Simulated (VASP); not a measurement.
# SrSbPt (P-6m2) in VASP: notebook

Runs on SrSbPt. Level: r2SCAN. Tasks: single point.

Program: VASP 6.6.1. These are calculated values, not measurements. Logs are shortened: lines on timing, memory, paths and dates and some standing lists are left out, and cuts for length are marked.

### 1 The cell of the first run

Symmetry: P-6m2, No. 187, hexagonal system. The conventional cell has a = 4.577 Å, b = 4.577 Å, c = 4.592 Å, α = 90.00°, β = 90.00°, γ = 120.00°. Sr (site symmetry -6m2) has 6 Sb at 3.50 Å and 6 Pt at 3.50 Å and 8 Sr at 4.58 to 4.59 Å within 4.6 Å. Sb (site symmetry -6m2) has 3 Pt at 2.64 Å and 6 Sr at 3.50 Å within 3.6 Å. Within 3.6 Å of Pt (site symmetry -6m2) lie 3 Sb at 2.64 Å and 6 Sr at 3.50 Å.

### 2 Single point, r2SCAN (equal strain along all axes, cell held: +1.0 %)

Input file POSCAR:

```
SrSbPt
1.0
    4.5768711706      0.0000000000      0.0000000000
   -2.2884355853      3.9636867036      0.0000000000
    0.0000000000      0.0000000000      4.5915310706
Sr Sb Pt
1 1 1
Direct
    0.0000000000      0.0000000000      0.0000000000
    0.6666666667      0.3333333333      0.5000000000
    0.3333333333      0.6666666667      0.5000000000
```

Input file INCAR.step1:

```
SYSTEM = SrSbPt
ALGO = Normal
EDIFF = 1E-4
ENCUT = 520
GGA = PE
ISMEAR = 0
LASPH = .True.
LCHARG = .False.
LREAL = .False.
LWAVE = .True.
NBANDS = 20
NELM = 80
PREC = Accurate
SIGMA = 0.1
```

Input file INCAR.step2:

```
SYSTEM = SrSbPt
ALGO = Normal
EDIFF = 1E-6
ENCUT = 520
ISIF = 2
ISMEAR = 0
ISTART = 1
LASPH = .True.
LCHARG = .False.
LMIXTAU = .True.
LREAL = .False.
LWAVE = .False.
METAGGA = R2SCAN
NBANDS = 20
NELM = 80
PREC = Accurate
SIGMA = 0.1
```

Input file KPOINTS:

```
k-points
0
Gamma
  12 12 10
  0 0 0
```

Potentials or basis: VASP PAW PBE potentials, release 64 (Sr_sv, Sb, Pt).

Started as:

```console
$ cat potpaw_PBE.64/Sr_sv/POTCAR potpaw_PBE.64/Sb/POTCAR potpaw_PBE.64/Pt/POTCAR > POTCAR
$ cp INCAR.step1 INCAR
$ mpirun -np 1 vasp_std > vasp.out
$ cp INCAR.step2 INCAR
$ mpirun -np 1 vasp_std > vasp.out
```

OUTCAR:

```text
SYSTEM = SrSbPt
   EDIFF = 1E-6
   ENCUT = 520
   ISIF = 2
   ISMEAR = 0
   ISTART = 1
   LASPH = .True.
   LREAL = .False.
   METAGGA = R2SCAN
   NELM = 80
   PREC = Accurate

 ion  position               nearest neighbor table
   1  0.000  0.000  0.000-   2 3.50   3 3.50   2 3.50   3 3.50   2 3.50   2 3.50   3 3.50   3 3.50
                             2 3.50   2 3.50   3 3.50   3 3.50
   2  0.667  0.333  0.500-   3 2.64   3 2.64   3 2.64   1 3.50   1 3.50   1 3.50   1 3.50   1 3.50
                             1 3.50
   3  0.333  0.667  0.500-   2 2.64   2 2.64   2 2.64   1 3.50   1 3.50   1 3.50   1 3.50   1 3.50
                             1 3.50

  LATTYP: Found a hexagonal cell.
 ALAT       =     4.5768711706
 C/A-ratio  =     1.0032030397

  Lattice vectors:

 A1 = (   4.5768711706,   0.0000000000,   0.0000000000)
 A2 = (  -2.2884355853,   3.9636867036,   0.0000000000)
 A3 = (   0.0000000000,   0.0000000000,   4.5915310706)

Analysis of symmetry for initial positions (statically):
=====================================================================
 Subroutine PRICEL returns:
 Original cell was already a primitive cell.

 Routine SETGRP: Setting up the symmetry group for a
 hexagonal supercell.

 Subroutine GETGRP returns: Found 12 space group operations
 (whereof 12 operations were pure point group operations)
 out of a pool of 24 trial point group operations.

The static configuration has the point symmetry D_3h.

Analysis of symmetry for dynamics (positions and initial velocities):
=====================================================================
 Subroutine PRICEL returns:
 Original cell was already a primitive cell.

 Routine SETGRP: Setting up the symmetry group for a
 hexagonal supercell.

 Subroutine GETGRP returns: Found 12 space group operations
 (whereof 12 operations were pure point group operations)
 out of a pool of 24 trial point group operations.

The dynamic configuration has the point symmetry D_3h.

 Subroutine INISYM returns: Found 12 space group operations
 (whereof 12 operations are pure point group operations),
 and found     1 'primitive' translations

----------------------------------------------------------------------------------------

                                     Primitive cell

  volume of cell :      83.2963

  direct lattice vectors                    reciprocal lattice vectors
     4.576871171  0.000000000  0.000000000     0.218489873  0.126145187  0.000000000
    -2.288435585  3.963686704  0.000000000     0.000000000  0.252290374  0.000000000
     0.000000000  0.000000000  4.591531071     0.000000000  0.000000000  0.217792276

  length of vectors
     4.576871171  4.576871171  4.591531071     0.252290374  0.252290374  0.217792276

  position of ions in fractional coordinates (direct lattice)
     0.000000000  0.000000000  0.000000000
     0.666666667  0.333333333  0.500000000
     0.333333333  0.666666667  0.500000000

  ion indices of the primitive-cell ions
   primitive index   ion index
                 1           1
                 2           2
                 3           3

----------------------------------------------------------------------------------------

 KPOINTS: k-points

Automatic generation of k-mesh.
 Grid dimensions read from file:
 generate k-points for:   12   12   10

 Generating k-lattice:

  Cartesian coordinates                     Fractional coordinates (reciprocal lattice)
     0.018207489  0.010512099  0.000000000     0.083333333  0.000000000  0.000000000
     0.000000000  0.021024198  0.000000000     0.000000000  0.083333333  0.000000000
     0.000000000  0.000000000  0.021779228     0.000000000  0.000000000  0.100000000

  Length of vectors
     0.021024198  0.021024198  0.021779228

  Shift w.r.t. Gamma in fractional coordinates (k-lattice)
     0.000000000  0.000000000  0.000000000

 Subroutine IBZKPT returns following result:
 ===========================================

 Found    114 irreducible k-points:

 Following reciprocal coordinates:
            Coordinates               Weight
  0.000000  0.000000  0.000000      1.000000
  0.083333  0.000000  0.000000      6.000000
  0.166667  0.000000  0.000000      6.000000
  0.250000  0.000000  0.000000      6.000000
  0.333333  0.000000  0.000000      6.000000
  0.416667  0.000000  0.000000      6.000000
[... 16 lines left out ...]
  0.250000  0.000000  0.100000     12.000000
  0.333333  0.000000  0.100000     12.000000
 [... further k-points ...]
   k-points           NKPTS =    114   k-points in BZ     NKDIM =    114   number of bands    NBANDS=     20
   number of dos      NEDOS =    301   number of ions     NIONS =      3
   total plane-waves  NPLWV =  46656
   dimension x,y,z NGX =    36 NGY =   36 NGZ =   36
   dimension x,y,z NGXF=    72 NGYF=   72 NGZF=   72
   ions per type =               1   1   1
   NGX,Y,Z   is equivalent  to a cutoff of  13.08, 13.08, 13.03 a.u.
   NGXF,Y,Z  is equivalent  to a cutoff of  26.15, 26.15, 26.07 a.u.
 SYSTEM =  SrSbPt
   PREC   = accura    normal or accurate (medium, high low for compatibility)
   ISTART =      1    job   : 0-new  1-cont  2-samecut
   ICHARG =      0    charge: 1-file 2-atom 10-const
   ISPIN  =      1    spin polarized calculation?
   LNONCOLLINEAR =      F non collinear calculations
   LSORBIT =      F    spin-orbit coupling
   LASPH  =      T    aspherical Exc in radial PAW
   ENCUT  =  520.0 eV  38.22 Ry    6.18 a.u.   8.51  8.51  8.54*2*pi/ulx,y,z
   NELM   =     80;   NELMIN=  2; NELMDL=  0     # of ELM steps
   EDIFF  = 0.1E-05   stopping-criterion for ELM
   LREAL  =      F    real-space projection
   EDIFFG = 0.1E-04   stopping-criterion for IOM
   NSW    =      0    number of steps for IOM
   IBRION =     -1    ionic relax: 0-MD 1-quasi-New 2-CG
   NFREE  =      0    steps in history (QN), initial steepest desc. (CG)
   ISIF   =      2    stress and relaxation
   ISYM   =      2    0-nonsym 1-usesym 2-fastsym
   POTIM  = 0.5000    time-step for ionic-motion
   TEBEG  =    0.0;   TEEND  =   0.0 temperature during run
   PSTRESS=    0.0 pullay stress
   NELECT =      25.0000    total number of electrons
   NUPDOWN=      -1.0000    fix difference up-down
   EMIN   =  10.00;   EMAX   =-10.00  energy-range for DOS
   EFERMI =   0.00;   METHOD = LEGACY
   ISMEAR =     0;   SIGMA  =   0.10  broadening in eV -4-tet -1-fermi 0-gaus
   EFERMI_NEDOS =   21; number of points for ismear=-14 and -15
   IALGO  =     38    algorithm
   IMIX   =      4    mixing-type and parameters
     AMIX     =   0.40;   BMIX     =  1.00
     AMIX_MAG =   1.60;   BMIX_MAG =  1.00
  volume/ion in A,a.u.               =      27.77       187.37
  Fermi-wavevector in a.u.,A,eV,Ry     =   1.096090  2.071310 16.346228  1.201414
  Thomas-Fermi vector in A             =   2.232426
   LORBIT       =      0    0 simple, 1 ext, 2 COOP (PROOUT), +10 PAW based schemes
   METAGGA = R2SCAN    functional components
   LHFCALC =     F    Hartree Fock is set to
   AEXX    =    0.0000 exact exchange contribution
   IVDW    =     0    specifies the selected vdW correction
   LEPSILON=     F    determine dielectric tensor
   LRPA    =     F    only Hartree local field effects (RPA)
 non-spin polarized calculation
 Gauss-broadening in eV      SIGMA  =   0.10
  energy-cutoff  :      520.00
  volume of cell :       83.30
 maximum number of plane-waves:      2298
 NGX is ok and might be reduce to    36
   NGX = 17   NGY = 17   NGZ = 17

 number of electron      24.9999997 magnetization

 Free energy of the ion-electron system (eV)
  ---------------------------------------------------
  ext. energy  EPLUGINS =         0.00000000
  ---------------------------------------------------
  free energy    TOTEN  =       -95.55773518 eV

  energy without entropy =      -95.55244096  energy(sigma->0) =      -95.55508807

 E-fermi :   5.1718     XC(G=0): -10.3229

 val. band max:        5.1397445307   @ k =   0.3333   0.0833   0.1000
 cond. band min:       5.1982638416   @ k =   0.0833   0.0833   0.3000
 fundamental gap:      0.0585193110
 Fermi energy:         5.1717968710

 k-point     1 :       0.0000    0.0000    0.0000
  band No.  band energies     occupation
      1     -31.4597      2.00000
      2     -12.8372      2.00000
      3     -12.8372      2.00000
      4     -12.8245      2.00000
      5      -5.4738      2.00000
      6       0.7951      2.00000
[... 12 lines left out ...]
     19      10.8142      0.00000
     20      10.8708      0.00000

 k-point     2 :       0.0833    0.0000    0.0000
  band No.  band energies     occupation
      1     -31.4595      2.00000
      2     -12.8444      2.00000
      3     -12.8386      2.00000
      4     -12.8236      2.00000
      5      -5.4146      2.00000
      6       0.7284      2.00000
[... 12 lines left out ...]
     19      10.4864      0.00000
     20      11.1832      0.00000

 k-point     3 :       0.1667    0.0000    0.0000
  band No.  band energies     occupation
      1     -31.4587      2.00000
      2     -12.8637      2.00000
      3     -12.8423      2.00000
      4     -12.8210      2.00000
      5      -5.2458      2.00000
      6       0.5534      2.00000
[... 12 lines left out ...]
     19      10.5212      0.00000
     20      11.4406      0.00000

 k-point     4 :       0.2500    0.0000    0.0000
  band No.  band energies     occupation
      1     -31.4577      2.00000
      2     -12.8897      2.00000
      3     -12.8475      2.00000
      4     -12.8176      2.00000
      5      -4.9963      2.00000
      6       0.3279      2.00000
[... 12 lines left out ...]
     19      10.5049      0.00000
     20      11.8945      0.00000

 k-point     5 :       0.3333    0.0000    0.0000
  band No.  band energies     occupation
      1     -31.4567      2.00000
      2     -12.9152      2.00000
      3     -12.8526      2.00000
      4     -12.8141      2.00000
      5      -4.7186      2.00000
      6       0.1115      2.00000
[... 12 lines left out ...]
     19      10.3553      0.00000
     20      12.5184      0.00000

 k-point     6 :       0.4167    0.0000    0.0000
  band No.  band energies     occupation
      1     -31.4559      2.00000
      2     -12.9335      2.00000
      3     -12.8563      2.00000
      4     -12.8115      2.00000
      5      -4.4913      2.00000
      6      -0.0462      2.00000
[... 12 lines left out ...]
     19      10.6161      0.00000
     20      12.2137      0.00000

 k-point     7 :       0.5000    0.0000    0.0000
  band No.  band energies     occupation
      1     -31.4556      2.00000
      2     -12.9401      2.00000
      3     -12.8577      2.00000
      4     -12.8105      2.00000
      5      -4.4016      2.00000
      6      -0.1049      2.00000
[... 12 lines left out ...]
     19      10.7331      0.00000
     20      11.9041      0.00000
[... 277 lines left out ...]
 k-point    20 :       0.0000    0.0000    0.1000
  band No.  band energies     occupation
      1     -31.4595      2.00000
      2     -12.8365      2.00000
      3     -12.8365      2.00000
      4     -12.8340      2.00000
      5      -5.4310      2.00000
      6       0.7902      2.00000
[... 12 lines left out ...]
     19      11.1651      0.00000
     20      11.1651      0.00000

 k-point    21 :       0.0833    0.0000    0.1000
  band No.  band energies     occupation
      1     -31.4593      2.00000
      2     -12.8440      2.00000
      3     -12.8379      2.00000
      4     -12.8325      2.00000
      5      -5.3736      2.00000
      6       0.7279      2.00000
[... 12 lines left out ...]
     19      10.9034      0.00000
     20      11.1987      0.00000

 k-point    22 :       0.1667    0.0000    0.1000
  band No.  band energies     occupation
      1     -31.4585      2.00000
      2     -12.8630      2.00000
      3     -12.8417      2.00000
      4     -12.8294      2.00000
      5      -5.2104      2.00000
      6       0.5639      2.00000
[... 12 lines left out ...]
     19      10.7464      0.00000
     20      11.2639      0.00000

 k-point    23 :       0.2500    0.0000    0.1000
  band No.  band energies     occupation
      1     -31.4575      2.00000
      2     -12.8884      2.00000
      3     -12.8468      2.00000
      4     -12.8252      2.00000
      5      -4.9691      2.00000
      6       0.3506      2.00000
[... 12 lines left out ...]
     19      10.7125      0.00000
     20      11.5429      0.00000

 k-point    24 :       0.3333    0.0000    0.1000
  band No.  band energies     occupation
      1     -31.4565      2.00000
      2     -12.9133      2.00000
      3     -12.8519      2.00000
      4     -12.8210      2.00000
      5      -4.7006      2.00000
      6       0.1430      2.00000
[... 12 lines left out ...]
     19      10.8975      0.00000
     20      11.9880      0.00000

 [... further k-points ...]

------------------------ aborting loop because EDIFF is reached ----------------------------------------

  FORCE on cell =-STRESS in cart. coord.  units (eV):
  Direction    XX          YY          ZZ          XY          YZ          ZX
  --------------------------------------------------------------------------------------
  -------------------------------------------------------------------------------------
  Total       -1.3273281     -1.3273281     -0.6415344      0.0000000      0.0000000      0.0000000
  in kB      -25.5307361    -25.5307361    -12.3397105      0.0000000      0.0000000      0.0000000
  external PRESSURE =     -21.1337276 kB  Pullay stress =       0.0000000 kB

 VOLUME and BASIS-vectors are now :
 -----------------------------------------------------------------------------
  energy-cutoff  :      520.00
  volume of cell :       83.30
      direct lattice vectors                 reciprocal lattice vectors
     4.576871171  0.000000000  0.000000000     0.218489873  0.126145187  0.000000000
    -2.288435585  3.963686704  0.000000000     0.000000000  0.252290374  0.000000000
     0.000000000  0.000000000  4.591531071     0.000000000  0.000000000  0.217792276

 POSITION                                       TOTAL-FORCE (eV/Angst)
 -----------------------------------------------------------------------------------
      0.00000      0.00000      0.00000         0.000000     -0.000000      0.000000
      2.28844      1.32123      2.29577        -0.000000      0.000000      0.000000
     -0.00000      2.64246      2.29577         0.000000     -0.000000      0.000000
 -----------------------------------------------------------------------------------
    total drift:                               -0.000000      0.000000     -0.000000

  FREE ENERGIE OF THE ION-ELECTRON SYSTEM (eV)
  ---------------------------------------------------
  free  energy   TOTEN  =       -95.5577351828 eV

  energy  without entropy=      -95.5524409594  energy(sigma->0) =      -95.55508807
```

Run time: 6.3 min. Hardware: 1 thread of Intel Xeon Platinum 8375C at 2.90GHz (Ice Lake), shared host; peak memory 0.39 GiB.

What came out:

```yaml
Free_energy: -95.5577 eV
Pressure: -2.1 GPa
Band_gap_on_the_k_mesh: zero (an odd number of electrons rules out a gap without spin polarisation)
```

Caveat: the cell differs from its parent crystal (equal strain along all axes, cell held: +1.0 %); the PAW data sets were made with another functional, which shifts forces and pressure a little; spin-orbit coupling is left out, which moves the levels of the heavy elements.

[end of part 1 of 2]

The gap in the log of VASP goes by the Fermi energy; the results here count the filled bands.